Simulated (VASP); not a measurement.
# Lattice of SnAs, functional by functional, part 2 of 2

Which functional gives which lattice for SnAs? The starting structure is a computed structure from the Materials Project.

VASP 6.6.1.

Results so far: PBEsol 23.39 Å³ an atom; LDA 22.87 Å³ an atom; PBE 24.53 Å³ an atom; PBEsol + D3(BJ) 22.49 Å³ an atom.

### 6. Relaxation with r2SCAN

Level of this step: r2SCAN; plane waves and PAW (Sn_d, As) (VASP).

r2SCAN adds the kinetic-energy density, costs more than a GGA and is run with LASPH.

Contents of INCAR:

```
SYSTEM = SnAs
PREC = Accurate
ENCUT = 450
EDIFF = 1E-06
NELM = 100
ISMEAR = 1
SIGMA = 0.1
LREAL = .FALSE.
ALGO = Normal
METAGGA = R2SCAN
LASPH = .TRUE.
NBANDS = 15
LORBIT = 11
LWAVE = .FALSE.
LCHARG = .FALSE.
KPAR = 2
IBRION = 2
NSW = 50
ISIF = 3
EDIFFG = -0.01
```

Contents of POSCAR:

```
SnAs
1.0
    0.0000000000      2.8768709376      2.8768709376
    2.8768709376      0.0000000000      2.8768709376
    2.8768709376      2.8768709376      0.0000000000
Sn As
1 1
Direct
    0.5000000000      0.5000000000      0.5000000000
    0.0000000000      0.0000000000      0.0000000000
```

Contents of KPOINTS:

```
Automatic mesh
0
Gamma
8 8 8
0 0 0
```

The projector-augmented-wave data sets are Sn_d and As (PBE family, release 64).

Started as:

```
> mpirun -np 2 vasp_std
```

The program printed:

```text
[banner, memory and clock lines left out]
running    2 mpi-ranks, on    1 nodes
[...]
[... a notice as in an earlier step ...]

 LDA part: xc-table for (None), standard interpolation
 POSCAR, INCAR and KPOINTS ok, starting setup
[...]
entering main loop
       N       E                     dE             d eps       ncg     rms          rms(c)
DAV:   1     0.717686514519E+02    0.71769E+02   -0.93001E+03   877   0.150E+03
DAV:   2    -0.340944315358E+02   -0.10586E+03   -0.10313E+03   954   0.355E+02
DAV:   3    -0.422710206362E+02   -0.81766E+01   -0.80974E+01  1080   0.855E+01
DAV:   4    -0.424542845941E+02   -0.18326E+00   -0.18323E+00  1039   0.138E+01
[...]
DAV:  10    -0.395210724192E+02   -0.95000E-05   -0.10046E-04  1136   0.133E-01    0.291E-02
DAV:  11    -0.395210785585E+02   -0.61393E-05   -0.13654E-05  1101   0.455E-02    0.518E-03
DAV:  12    -0.395210792572E+02   -0.69864E-06   -0.30070E-06   954   0.284E-02
   1 F= -.39521079E+02 E0= -.39520597E+02  d E =-.395211E+02
[...]
N       E                     dE             d eps       ncg     rms          rms(c)
DAV:   1    -0.395218617382E+02   -0.78318E-03   -0.17380E-02  1073   0.227E+00    0.156E-01
DAV:   2    -0.395212600825E+02    0.60166E-03   -0.99992E-04  1080   0.568E-01    0.719E-02
DAV:   3    -0.395210987365E+02    0.16135E-03   -0.44469E-04  1132   0.366E-01    0.112E-02
DAV:   4    -0.395210893953E+02    0.93412E-05   -0.21456E-05   996   0.524E-02    0.439E-03
DAV:   5    -0.395210882937E+02    0.11016E-05   -0.64206E-07   624   0.880E-03    0.333E-03
DAV:   6    -0.395210868370E+02    0.14567E-05   -0.61541E-07   554   0.777E-03    0.747E-04
DAV:   7    -0.395210865601E+02    0.27689E-06   -0.30072E-07   519   0.841E-03
   2 F= -.39521087E+02 E0= -.39520620E+02  d E =-.730296E-05
 trial-energy change:   -0.000007  1 .order   -0.000017   -0.000075    0.000040
 step:   0.5202(harm=  0.6499)  dis= 0.00000  next Energy=   -39.521097 (dE=-0.181E-04)
 reached required accuracy - stopping structural energy minimisation
```

It took 62 s on 2 MPI ranks of AMD EPYC 7R43, shared host; peak memory 0.27 GiB.

From OUTCAR (step 6):

```text
  Total       -0.0173346     -0.0173346     -0.0173346      0.0000000      0.0000000     -0.0000000
  in kB       -0.5818664     -0.5818664     -0.5818664      0.0000000      0.0000000     -0.0000000
  external PRESSURE =      -0.5818664 kB  Pullay stress =       0.0000000 kB

 POSITION                                       TOTAL-FORCE (eV/Angst)
 -----------------------------------------------------------------------------------
      2.87910      2.87910      2.87910        -0.000000     -0.000000     -0.000000
     -0.00000      2.87910      2.87910         0.000000      0.000000      0.000000
 -----------------------------------------------------------------------------------
    total drift:                                0.000000      0.000000      0.000000

  FREE ENERGIE OF THE ION-ELECTRON SYSTEM (eV)
  ---------------------------------------------------
  free  energy   TOTEN  =       -39.5210865601 eV

  energy  without entropy=      -39.5196865039  energy(sigma->0) =      -39.52061987

[... 2 parts as in an earlier step ...]

[... 2 further parts left out ...]
[key lines of the parts left out:]
E-fermi :   6.7197
```

With r2SCAN the relaxed cell holds 23.866 Å³ an atom, +0.23 % against the starting cell, with a = 5.758 Å. That is +2.03 % from PBEsol.

### 7. Relaxation with r2SCAN + rVV10

rVV10 adds a nonlocal correlation energy for dispersion.

INCAR, as its differences from that of step 6:

```diff
@@ -10,2 +10,6 @@
 METAGGA = R2SCAN
+LUSE_VDW = .TRUE.
+IVDW_NL = 2
+BPARAM = 11.95
+CPARAM = 0.0093
 LASPH = .TRUE.
```

POSCAR is that of step 6.

KPOINTS is that of step 6.

Started as:

```
> mpirun -np 2 vasp_std
```

The program printed:

```text
[banner, memory and clock lines left out]
running    2 mpi-ranks, on    1 nodes
[...]
|                                                                             |
|               ----> ADVICE to this user running VASP <----                  |
|                                                                             |
|     You have switched on vdW-DFT.                                           |
|     This routine was written and supplied by Jiri Klimes. We recommend      |
|     that you carefully read and cite the following publications:            |
|       J. Klimes, D.R. Bowler, A. Michelides                                 |
|          J. Phys.: Cond Matt. 22 022201 (2010)                              |
|       J. Klimes, D.R. Bowler, A. Michelides                                 |
|          Phys. Rev. B. 83, 195131 (2011)                                    |
|     and references therein.                                                 |
|                                                                             |

[...]
DAV:   4    -0.390781344769E+02    0.28080E-04   -0.87453E-05   989   0.106E-01    0.897E-03
Total rVV10 correction in eV:      0.4411956    21.5668759
Total rVV10 correction in eV:      0.4411956    21.5668759
DAV:   5    -0.390781315139E+02    0.29630E-05   -0.32103E-06  1086   0.173E-02    0.727E-03
Total rVV10 correction in eV:      0.4412223    21.5668759
Total rVV10 correction in eV:      0.4412223    21.5668759
DAV:   6    -0.390781286865E+02    0.28274E-05   -0.22916E-06   815   0.170E-02    0.158E-03
Total rVV10 correction in eV:      0.4412322    21.5668759
Total rVV10 correction in eV:      0.4412322    21.5668759
DAV:   7    -0.390781275379E+02    0.11486E-05   -0.10923E-06   519   0.149E-02    0.101E-03
Total rVV10 correction in eV:      0.4412367    21.5668759
Total rVV10 correction in eV:      0.4412367    21.5668759
DAV:   8    -0.390781278052E+02   -0.26728E-06   -0.18874E-07   484   0.370E-03
Total rVV10 correction in eV:      0.4412341    21.5668759
Total rVV10 correction in eV:      0.4412341    21.5668759
Total rVV10 correction in eV:      0.4412355    21.5668759
Total rVV10 correction in eV:      0.4412355    21.5668759
   3 F= -.39078128E+02 E0= -.39077521E+02  d E =-.987319E-03
[...]
reached required accuracy - stopping structural energy minimisation
```

Elapsed: 2.7 min, on 2 MPI ranks; peak memory 0.46 GiB; 5.4 min of CPU time.

Parts of OUTCAR (step 7):

```text
  Total        0.0056348      0.0056348      0.0056348      0.0000000      0.0000000     -0.0000000
  in kB        0.1914449      0.1914449      0.1914449      0.0000000      0.0000000     -0.0000000
  external PRESSURE =       0.1914449 kB  Pullay stress =       0.0000000 kB

 POSITION                                       TOTAL-FORCE (eV/Angst)
 -----------------------------------------------------------------------------------
      2.86752      2.86752      2.86752         0.000000     -0.000000      0.000000
      0.00000      0.00000      0.00000        -0.000000      0.000000     -0.000000
 -----------------------------------------------------------------------------------
    total drift:                                0.000000      0.000000      0.000000

  FREE ENERGIE OF THE ION-ELECTRON SYSTEM (eV)
  ---------------------------------------------------
  free  energy   TOTEN  =       -39.0781278052 eV

  energy  without entropy=      -39.0763071722  energy(sigma->0) =      -39.07752093

[... 2 parts as in an earlier step ...]

[... 2 further parts left out ...]
[key lines of the parts left out:]
E-fermi :   6.8556
```

With r2SCAN + rVV10 the relaxed cell holds 23.579 Å³ an atom, -0.97 % against the starting cell, with a = 5.735 Å. That is +0.81 % from PBEsol.

### 8. Relaxation with rev-vdW-DF2

rev-vdW-DF2 revises the exchange of vdW-DF2 for solids.

INCAR, as its differences from that of step 7:

```diff
@@ -9,7 +9,8 @@
 ALGO = Normal
-METAGGA = R2SCAN
+GGA = MK
+AGGAC = 0
 LUSE_VDW = .TRUE.
-IVDW_NL = 2
-BPARAM = 11.95
-CPARAM = 0.0093
+PARAM1 = 0.1234
+PARAM2 = 0.711357
+ZAB_VDW = -1.8867
 LASPH = .TRUE.
```

POSCAR is that of step 7.

KPOINTS is that of step 7.

Started as:

```
> mpirun -np 2 vasp_std
```

The program printed:

```text
[banner, memory and clock lines left out]
running    2 mpi-ranks, on    1 nodes
[...]
[... a notice as in an earlier step ...]

 [... a notice as in an earlier step ...]

 LDA part: xc-table for (Slater+PW92), standard interpolation
 POSCAR, INCAR and KPOINTS ok, starting setup
[...]
entering main loop
       N       E                     dE             d eps       ncg     rms          rms(c)
DAV:   1     0.106867254275E+03    0.10687E+03   -0.90301E+03   877   0.146E+03
DAV:   2     0.339129355589E+01   -0.10348E+03   -0.10078E+03   961   0.346E+02
DAV:   3    -0.443193241116E+01   -0.78232E+01   -0.77384E+01  1080   0.824E+01
DAV:   4    -0.460343259581E+01   -0.17150E+00   -0.17147E+00  1003   0.132E+01
[...]
DAV:  10    -0.449956998450E+01   -0.10415E-05   -0.42416E-05  1010   0.464E-02    0.359E-02
DAV:  11    -0.449956907166E+01    0.91284E-06   -0.11721E-05  1129   0.301E-02    0.110E-02
DAV:  12    -0.449956856405E+01    0.50761E-06   -0.29676E-06  1031   0.179E-02
[...]
DAV:   5    -0.450213944677E+01    0.22888E-03   -0.16031E-04  1346   0.117E-01    0.176E-02
DAV:   6    -0.450212421815E+01    0.15229E-04   -0.44390E-05  1115   0.113E-01    0.567E-03
DAV:   7    -0.450212363154E+01    0.58661E-06   -0.22392E-06   819   0.150E-02
   2 F= -.45021236E+01 E0= -.45019167E+01  d E =-.255507E-02
 trial-energy change:   -0.002555  1 .order   -0.002627   -0.008994    0.003740
 step:   0.6992(harm=  0.7063)  dis= 0.00000  next Energy=    -4.502688 (dE=-0.312E-02)
[...]
N       E                     dE             d eps       ncg     rms          rms(c)
DAV:   1    -0.451177120345E+01   -0.96470E-02   -0.19235E-01  1073   0.722E+00    0.519E-01
DAV:   2    -0.450455029855E+01    0.72209E-02   -0.11811E-02  1073   0.195E+00    0.234E-01
DAV:   3    -0.450277771599E+01    0.17726E-02   -0.49995E-03  1097   0.116E+00    0.329E-02
DAV:   4    -0.450273928363E+01    0.38432E-04   -0.18869E-04   968   0.154E-01    0.167E-02
DAV:   5    -0.450272307859E+01    0.16205E-04   -0.14586E-05  1319   0.351E-02    0.410E-03
DAV:   6    -0.450272290891E+01    0.16969E-06   -0.19582E-06   642   0.232E-02
   3 F= -.45027229E+01 E0= -.45025002E+01  d E =-.315434E-02
[...]
reached required accuracy - stopping structural energy minimisation
```

It took 67 s on 2 MPI ranks; peak memory 0.59 GiB.

OUTCAR, selected parts (step 8):

```text
  Total       -0.0047972     -0.0047972     -0.0047972      0.0000000     -0.0000000     -0.0000000
  in kB       -0.1585571     -0.1585571     -0.1585571      0.0000000     -0.0000000     -0.0000000
  external PRESSURE =      -0.1585571 kB  Pullay stress =       0.0000000 kB

 POSITION                                       TOTAL-FORCE (eV/Angst)
 -----------------------------------------------------------------------------------
      2.89398      2.89398      2.89398        -0.000000     -0.000000     -0.000000
      0.00000      0.00000      0.00000         0.000000      0.000000      0.000000
 -----------------------------------------------------------------------------------
    total drift:                                0.000000      0.000000      0.000000

  FREE ENERGIE OF THE ION-ELECTRON SYSTEM (eV)
  ---------------------------------------------------
  free  energy   TOTEN  =        -4.5027229089 eV

  energy  without entropy=       -4.5020546859  energy(sigma->0) =       -4.50250017

[... 2 parts as in an earlier step ...]

[... 2 further parts left out ...]
[key lines of the parts left out:]
E-fermi :   6.4369
```

With rev-vdW-DF2 the relaxed cell holds 24.237 Å³ an atom, +1.79 % against the starting cell, with a = 5.788 Å. That is +3.62 % from PBEsol.

### 9. Relaxation with TPSS

TPSS is an older meta-GGA.

INCAR, as its differences from that of step 8:

```diff
@@ -9,8 +9,3 @@
 ALGO = Normal
-GGA = MK
-AGGAC = 0
-LUSE_VDW = .TRUE.
-PARAM1 = 0.1234
-PARAM2 = 0.711357
-ZAB_VDW = -1.8867
+METAGGA = TPSS
 LASPH = .TRUE.
```

POSCAR is that of step 8.

KPOINTS is that of step 8.

Started as:

```
> mpirun -np 2 vasp_std
```

The program printed:

```text
[... set-up lines as in an earlier step ...]
 entering main loop
       N       E                     dE             d eps       ncg     rms          rms(c)
DAV:   1     0.882921771078E+02    0.88292E+02   -0.92144E+03   870   0.150E+03
DAV:   2    -0.155579389524E+02   -0.10385E+03   -0.10118E+03   919   0.354E+02
DAV:   3    -0.238094154524E+02   -0.82515E+01   -0.81745E+01  1129   0.928E+01
DAV:   4    -0.239676627678E+02   -0.15825E+00   -0.15821E+00  1010   0.135E+01
[...]
DAV:  11    -0.247974739920E+02    0.30275E-04   -0.18301E-04  1287   0.118E-01    0.603E-02
DAV:  12    -0.247974710358E+02    0.29562E-05   -0.37998E-05  1122   0.884E-02    0.147E-02
DAV:  13    -0.247974703177E+02    0.71813E-06   -0.21476E-06   796   0.125E-02
   1 F= -.24797470E+02 E0= -.24797000E+02  d E =-.247975E+02
[...]
N       E                     dE             d eps       ncg     rms          rms(c)
DAV:   1    -0.248649438011E+02   -0.67473E-01   -0.15560E+00  1066   0.216E+01    0.147E+00
[...]
DAV:   6    -0.247993900956E+02    0.22530E-04   -0.23596E-05  1050   0.564E-02    0.624E-03
DAV:   7    -0.247993904053E+02   -0.30971E-06   -0.31066E-06   954   0.167E-02
   2 F= -.24799390E+02 E0= -.24799039E+02  d E =-.192009E-02
 trial-energy change:   -0.001920  1 .order   -0.001958   -0.006311    0.002396
 step:   0.7196(harm=  0.7248)  dis= 0.00000  next Energy=   -24.799727 (dE=-0.226E-02)
[...]
N       E                     dE             d eps       ncg     rms          rms(c)
DAV:   1    -0.248049492651E+02   -0.55592E-02   -0.11907E-01  1073   0.577E+00    0.414E-01
DAV:   2    -0.248006682892E+02    0.42810E-02   -0.76774E-03  1080   0.160E+00    0.177E-01
DAV:   3    -0.247997655436E+02    0.90275E-03   -0.26247E-03  1073   0.863E-01    0.283E-02
DAV:   4    -0.247997599953E+02    0.55482E-05   -0.12289E-04   961   0.125E-01    0.160E-02
DAV:   5    -0.247997663454E+02   -0.63500E-05   -0.63213E-06   968   0.253E-02    0.711E-03
DAV:   6    -0.247997700468E+02   -0.37014E-05   -0.11225E-06   568   0.116E-02    0.161E-03
DAV:   7    -0.247997696988E+02    0.34801E-06   -0.35175E-07   498   0.570E-03
   3 F= -.24799770E+02 E0= -.24799396E+02  d E =-.229938E-02
[...]
reached required accuracy - stopping structural energy minimisation
```

It took 89 s on 2 MPI ranks; peak memory 0.28 GiB; 2.9 min of CPU time.

Parts of OUTCAR (step 9):

```text
  Total       -0.0009575     -0.0009575     -0.0009575      0.0000000      0.0000000      0.0000000
  in kB       -0.0317255     -0.0317255     -0.0317255      0.0000000      0.0000000      0.0000000
  external PRESSURE =      -0.0317255 kB  Pullay stress =       0.0000000 kB

 POSITION                                       TOTAL-FORCE (eV/Angst)
 -----------------------------------------------------------------------------------
      2.89162      2.89162      2.89162         0.000000     -0.000000      0.000000
      0.00000      0.00000      0.00000        -0.000000      0.000000     -0.000000
 -----------------------------------------------------------------------------------
    total drift:                                0.000000      0.000000      0.000000

  FREE ENERGIE OF THE ION-ELECTRON SYSTEM (eV)
  ---------------------------------------------------
  free  energy   TOTEN  =       -24.7997696988 eV

  energy  without entropy=      -24.7986477311  energy(sigma->0) =      -24.79939571

[... 2 parts as in an earlier step ...]

[... 2 further parts left out ...]
[key lines of the parts left out:]
E-fermi :   6.5616
```

With TPSS the relaxed cell holds 24.178 Å³ an atom, +1.55 % against the starting cell, with a = 5.783 Å. That is +3.37 % from PBEsol.

### 10. All runs side by side

```
          level  volume (Å³/atom)  against the starting cell (%)   a (Å)  pressure left (GPa)  core minutes
         PBEsol             23.39                          -1.76  5.7197                  0.0         0.633
            LDA             22.87                          -3.95   5.677                -0.03         0.873
            PBE            24.532                           3.03  5.8113                -0.04         0.927
PBEsol + D3(BJ)            22.492                          -5.54  5.6456                -0.04           1.0
         r2SCAN            23.866                           0.23  5.7582                -0.06          2.07
 r2SCAN + rVV10            23.579                          -0.97   5.735                 0.02          5.47
    rev-vdW-DF2            24.237                           1.79   5.788                -0.02          2.23
           TPSS            24.178                           1.55  5.7832                  0.0          2.97
```

Core minutes are wall time times ranks, summed over the relaxations behind a row (those for a bulk modulus apart), on shared hosts.

### 11. Results

```yaml
volume_pbesol: 23.39 Å³/atom
volume_lda: 22.87 Å³/atom
volume_pbe: 24.53 Å³/atom
volume_pbesol_d3_bj: 22.49 Å³/atom
volume_r2scan: 23.87 Å³/atom
volume_r2scan_rvv10: 23.58 Å³/atom
volume_rev_vdw_df2: 24.24 Å³/atom
volume_tpss: 24.18 Å³/atom
```

What this shows: Across 8 levels the volume of SnAs spans 9.1 %, from 22.49 Å³ an atom (PBEsol + D3(BJ)) to 24.53 Å³ (PBE). Adding D3(BJ) to PBEsol changes the volume by -3.8 %. Adding rVV10 to r2SCAN changes the volume by -1.2 %. LASPH is on in some of these runs and off in others, which adds a little to the differences. All runs keep the symmetry of the start, so they can't find a distortion of lower symmetry. Further runs on this material are not shown.

[Lines on the potential files, build, host, timing and source positions are cut from VASP's logs without a mark.]

[Logs are printed without paths, hosts, clocks, repeated set-up lines and the standing remarks that a program may print on its own settings, such as how far it seeks lower states.]

[Hosts, paths, dates, database ids (printed as entryN), source tags and the programs' standing remarks are cut or masked in the printed files.]
